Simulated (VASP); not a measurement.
# GeBr2 (P4_2/mnm) in VASP: single point with PBEsol+D3(BJ)

Aim: the single point of GeBr2 with PBEsol+D3(BJ).

All numbers are computed with VASP 6.6.1; they aren't measurements. Logs are shortened: lines on timing, memory, paths and dates and some standing lists are left out, and cuts for length are marked.

## Step 1: The cell of the first run

The structure is tetragonal, space group P4_2/mnm (No. 136). The conventional cell has a = 6.686 Å, b = 6.686 Å, c = 4.298 Å, α = 90.00°, β = 90.00°, γ = 90.00°. Within 3.7 Å of Ge (site symmetry mmm) lie 6 Br at 2.81 to 2.88 Å. Within 4.1 Å of Br (site symmetry m2m) lie 3 Ge at 2.81 to 2.88 Å and 9 Br at 3.83 to 4.02 Å.

## Step 2: Single point, PBEsol+D3(BJ)

INCAR reads:

```
SYSTEM = GeBr2
PREC = Accurate ; ENCUT = 520
EDIFF = 1E-6 ; ISMEAR = -1
SIGMA = 0.02 ; LREAL = .FALSE.
LASPH = .TRUE. ; NELM = 80
ALGO = Normal ; ISIF = 2
LWAVE = .FALSE. ; LCHARG = .FALSE.
GGA = PS ; IVDW = 12
NBANDS = 37
```

KPOINTS reads:

```
regular mesh
0
G
  4 4 6
  0 0 0
```

POSCAR reads:

```
GeBr2
1.0
    6.6857388000      0.0000000000      0.0000000000
    0.0000000000      6.6857388000      0.0000000000
    0.0000000000      0.0000000000      4.2975645300
Ge Br
2 4
Direct
    0.0000000000      0.0000000000      0.0000000000
    0.5000000000      0.5000000000      0.5000000000
    0.2976057000      0.2976057000      0.0000000000
    0.7023943000      0.7023943000      0.0000000000
    0.2023943000      0.7976057000      0.5000000000
    0.7976057000      0.2023943000      0.5000000000
```

Potentials or basis: VASP PAW PBE potentials, release 64 (Ge_d, Br).

The run is started by

```console
> cat potpaw_PBE.64/Ge_d/POTCAR potpaw_PBE.64/Br/POTCAR > POTCAR
> mpirun -np 1 vasp_std > vasp.out
```

OUTCAR:

```text
SYSTEM = GeBr2
   PREC = Accurate
   ENCUT = 520
   EDIFF = 1E-6
   ISMEAR = -1
   LREAL = .FALSE.
   LASPH = .TRUE.
   NELM = 80
   ISIF = 2
   GGA = PS
   IVDW = 12
 IVDW          = 12

 ion  position               nearest neighbor table
   1  0.000  0.000  0.000-   3 2.81   4 2.81
   2  0.500  0.500  0.500-   5 2.81   6 2.81
   3  0.298  0.298  0.000-   1 2.81
   4  0.702  0.702  0.000-   1 2.81
   5  0.202  0.798  0.500-   2 2.81
   6  0.798  0.202  0.500-   2 2.81

  LATTYP: Found a simple tetragonal cell.
 ALAT       =     6.6857388000
 C/A-ratio  =     0.6427957565

  Lattice vectors:

 A1 = (   6.6857388000,   0.0000000000,   0.0000000000)
 A2 = (   0.0000000000,   6.6857388000,   0.0000000000)
 A3 = (   0.0000000000,   0.0000000000,   4.2975645300)

Analysis of symmetry for initial positions (statically):
=====================================================================
 Subroutine PRICEL returns:
 Original cell was already a primitive cell.

 Routine SETGRP: Setting up the symmetry group for a
 simple tetragonal supercell.

 Subroutine GETGRP returns: Found 16 space group operations
 (whereof  8 operations were pure point group operations)
 out of a pool of 16 trial point group operations.

The static configuration has the point symmetry D_2h.
 The point group associated with its full space group is D_4h.

Analysis of symmetry for dynamics (positions and initial velocities):
=====================================================================
 Subroutine PRICEL returns:
 Original cell was already a primitive cell.

 Routine SETGRP: Setting up the symmetry group for a
 simple tetragonal supercell.

 Subroutine GETGRP returns: Found 16 space group operations
 (whereof  8 operations were pure point group operations)
 out of a pool of 16 trial point group operations.

The dynamic configuration has the point symmetry D_2h.
 The point group associated with its full space group is D_4h.

 Subroutine INISYM returns: Found 16 space group operations
 (whereof  8 operations are pure point group operations),
 and found     1 'primitive' translations

----------------------------------------------------------------------------------------

[... 96 lines left out ...]
   LASPH  =      T    aspherical Exc in radial PAW
   ENCUT  =  520.0 eV  38.22 Ry    6.18 a.u.  12.43 12.43  7.99*2*pi/ulx,y,z
   NELM   =     80;   NELMIN=  2; NELMDL= -5     # of ELM steps
   EDIFF  = 0.1E-05   stopping-criterion for ELM
   LREAL  =      F    real-space projection
   EDIFFG = 0.1E-04   stopping-criterion for IOM
   NSW    =      0    number of steps for IOM
   IBRION =     -1    ionic relax: 0-MD 1-quasi-New 2-CG
   NFREE  =      0    steps in history (QN), initial steepest desc. (CG)
   ISIF   =      2    stress and relaxation
   ISYM   =      2    0-nonsym 1-usesym 2-fastsym
   POTIM  = 0.5000    time-step for ionic-motion
   TEBEG  =    0.0;   TEEND  =   0.0 temperature during run
   PSTRESS=    0.0 pullay stress
   NELECT =      56.0000    total number of electrons
   NUPDOWN=      -1.0000    fix difference up-down
   EMIN   =  10.00;   EMAX   =-10.00  energy-range for DOS
   EFERMI =   0.00;   METHOD = LEGACY
   ISMEAR =    -1;   SIGMA  =   0.02  broadening in eV -4-tet -1-fermi 0-gaus
   EFERMI_NEDOS =   21; number of points for ismear=-14 and -15
   IALGO  =     38    algorithm
   IMIX   =      4    mixing-type and parameters
     AMIX     =   0.40;   BMIX     =  1.00
     AMIX_MAG =   1.60;   BMIX_MAG =  1.00
  volume/ion in A,a.u.               =      32.02       216.06
  Fermi-wavevector in a.u.,A,eV,Ry     =   1.085502  2.051300 16.031929  1.178314
  Thomas-Fermi vector in A             =   2.221617
   LORBIT       =      0    0 simple, 1 ext, 2 COOP (PROOUT), +10 PAW based schemes
   GGA     = PS    functional components
   LHFCALC =     F    Hartree Fock is set to
   AEXX    =    0.0000 exact exchange contribution
   IVDW    =    12    specifies the selected vdW correction
   LEPSILON=     F    determine dielectric tensor
   LRPA    =     F    only Hartree local field effects (RPA)
 non-spin polarized calculation
  energy-cutoff  :      520.00
  volume of cell :      192.10
 maximum number of plane-waves:      5216
 NGX is ok and might be reduce to    50
   NGX = 25   NGY = 25   NGZ = 15

 number of electron      55.9999935 magnetization

 Free energy of the ion-electron system (eV)
  ---------------------------------------------------
  ext. energy  EPLUGINS =         0.00000000
  ---------------------------------------------------
  free energy    TOTEN  =       -20.24849388 eV

  energy without entropy =      -20.24849388  energy(sigma->0) =      -20.24849388

 E-fermi :   0.9722     XC(G=0):  -8.3480

 val. band max:        0.5579548131   @ k =   0.0000   0.0000   0.1667
 cond. band min:       2.2098891204   @ k =   0.5000   0.0000   0.5000
 fundamental gap:      1.6519343073
 Fermi energy:         0.9722426013

 k-point     1 :       0.0000    0.0000    0.0000
  band No.  band energies     occupation
      1     -23.8802      2.00000
      2     -23.8790      2.00000
      3     -23.8776      2.00000
      4     -23.8776      2.00000
      5     -23.8744      2.00000
      6     -23.8739      2.00000
[... 949 lines left out ...]
     36       7.7433      0.00000
     37       8.0885      0.00000

------------------------ aborting loop because EDIFF is reached ----------------------------------------

 Edisp (eV)   -1.14598

 E8    (eV) :    -0.7252

  FORCE on cell =-STRESS in cart. coord.  units (eV):
  Direction    XX          YY          ZZ          XY          YZ          ZX
  --------------------------------------------------------------------------------------
  -------------------------------------------------------------------------------------
  Total      -3.73113    -3.73113    -5.20203     0.00000     0.00000     0.00000
  in kB     -31.11928   -31.11928   -43.38729     0.00000     0.00000     0.00000
  external pressure =      -35.21 kB  Pullay stress =        0.00 kB

 VOLUME and BASIS-vectors are now :
 -----------------------------------------------------------------------------
  energy-cutoff  :      520.00
  volume of cell :      192.10
      direct lattice vectors                 reciprocal lattice vectors
     6.685738800  0.000000000  0.000000000     0.149572101  0.000000000  0.000000000
     0.000000000  6.685738800  0.000000000     0.000000000  0.149572101  0.000000000
     0.000000000  0.000000000  4.297564530     0.000000000  0.000000000  0.232689932

 POSITION                                       TOTAL-FORCE (eV/Angst)
 -----------------------------------------------------------------------------------
      0.00000      0.00000      0.00000         0.000000     -0.000000      0.000000
      3.34287      3.34287      2.14878         0.000000     -0.000000      0.000000
      1.98971      1.98971      0.00000         0.129560      0.129560      0.000000
      4.69602      4.69602      0.00000        -0.129560     -0.129560     -0.000000
      1.35316      5.33258      2.14878        -0.129560      0.129560      0.000000
      5.33258      1.35316      2.14878         0.129560     -0.129560     -0.000000
 -----------------------------------------------------------------------------------
    total drift:                                0.000000     -0.000000      0.000000

  FREE ENERGIE OF THE ION-ELECTRON SYSTEM (eV)
  ---------------------------------------------------
  free  energy   TOTEN  =       -21.3944762332 eV

  energy  without entropy=      -21.3944762332  energy(sigma->0) =      -21.39447623
```

OSZICAR:

```text
N       E                     dE             d eps       ncg     rms          rms(c)
DAV:   1     0.555662036286E+03    0.55566E+03   -0.25579E+04  2323   0.238E+03
DAV:   2     0.735496652556E+02   -0.48211E+03   -0.46258E+03  2000   0.699E+02
DAV:   3    -0.157106079447E+02   -0.89260E+02   -0.87494E+02  2126   0.172E+02
DAV:   4    -0.207630640766E+02   -0.50525E+01   -0.50273E+01  2068   0.505E+01
DAV:   5    -0.208868894809E+02   -0.12383E+00   -0.12378E+00  2096   0.797E+00    0.633E+00
DAV:   6    -0.202905394219E+02    0.59635E+00   -0.82085E-01  2386   0.629E+00    0.346E+00
DAV:   7    -0.202494663558E+02    0.41073E-01   -0.31924E-01  2309   0.246E+00    0.136E+00
DAV:   8    -0.202495227887E+02   -0.56433E-04   -0.57737E-02  2283   0.188E+00    0.197E-01
DAV:   9    -0.202481941732E+02    0.13286E-02   -0.44181E-03  2546   0.648E-01    0.799E-02
DAV:  10    -0.202484413624E+02   -0.24719E-03   -0.68869E-04  2137   0.139E-01    0.477E-02
DAV:  11    -0.202484899958E+02   -0.48633E-04   -0.57031E-05  2043   0.564E-02    0.117E-02
DAV:  12    -0.202484920830E+02   -0.20872E-05   -0.94970E-06  2098   0.220E-02    0.514E-03
DAV:  13    -0.202484937725E+02   -0.16895E-05   -0.26822E-06  1590   0.122E-02    0.110E-03
DAV:  14    -0.202484938757E+02   -0.10322E-06   -0.37181E-07  1228   0.517E-03
   1 F= -.21394476E+02 E0= -.21394476E+02  d E =-.184032E-10
```

Wall time 2.5 min (1 thread of Intel Xeon Platinum 8259CL at 2.50GHz (Skylake/Cascade Lake), shared host); peak memory 0.36 GiB.

What came out:

| Item | Value |
| --- | --- |
| Free energy | -21.3945 eV |
| Pressure | -3.5 GPa |
| Largest force | 0.183 eV/Å |
| Band gap on the k mesh | 1.65 eV (least direct gap 1.95 eV) |
| Dispersion energy per atom | -0.191 eV |

Forces on the atoms (eV/Å):
```
Ge   0.000  0.000  0.000
Ge   0.000  0.000  0.000
Br   0.130  0.130  0.000
Br  -0.130 -0.130  0.000
Br  -0.130  0.130  0.000
Br   0.130 -0.130  0.000
```

Stress tensor (GPa, compression positive):
```
-3.11  0.00  0.00
 0.00 -3.11  0.00
 0.00  0.00 -4.34
```

Caveat: the cell stands under tension; the PAW data sets were made with another functional, which shifts forces and pressure a little. A k mesh can miss the band edges.
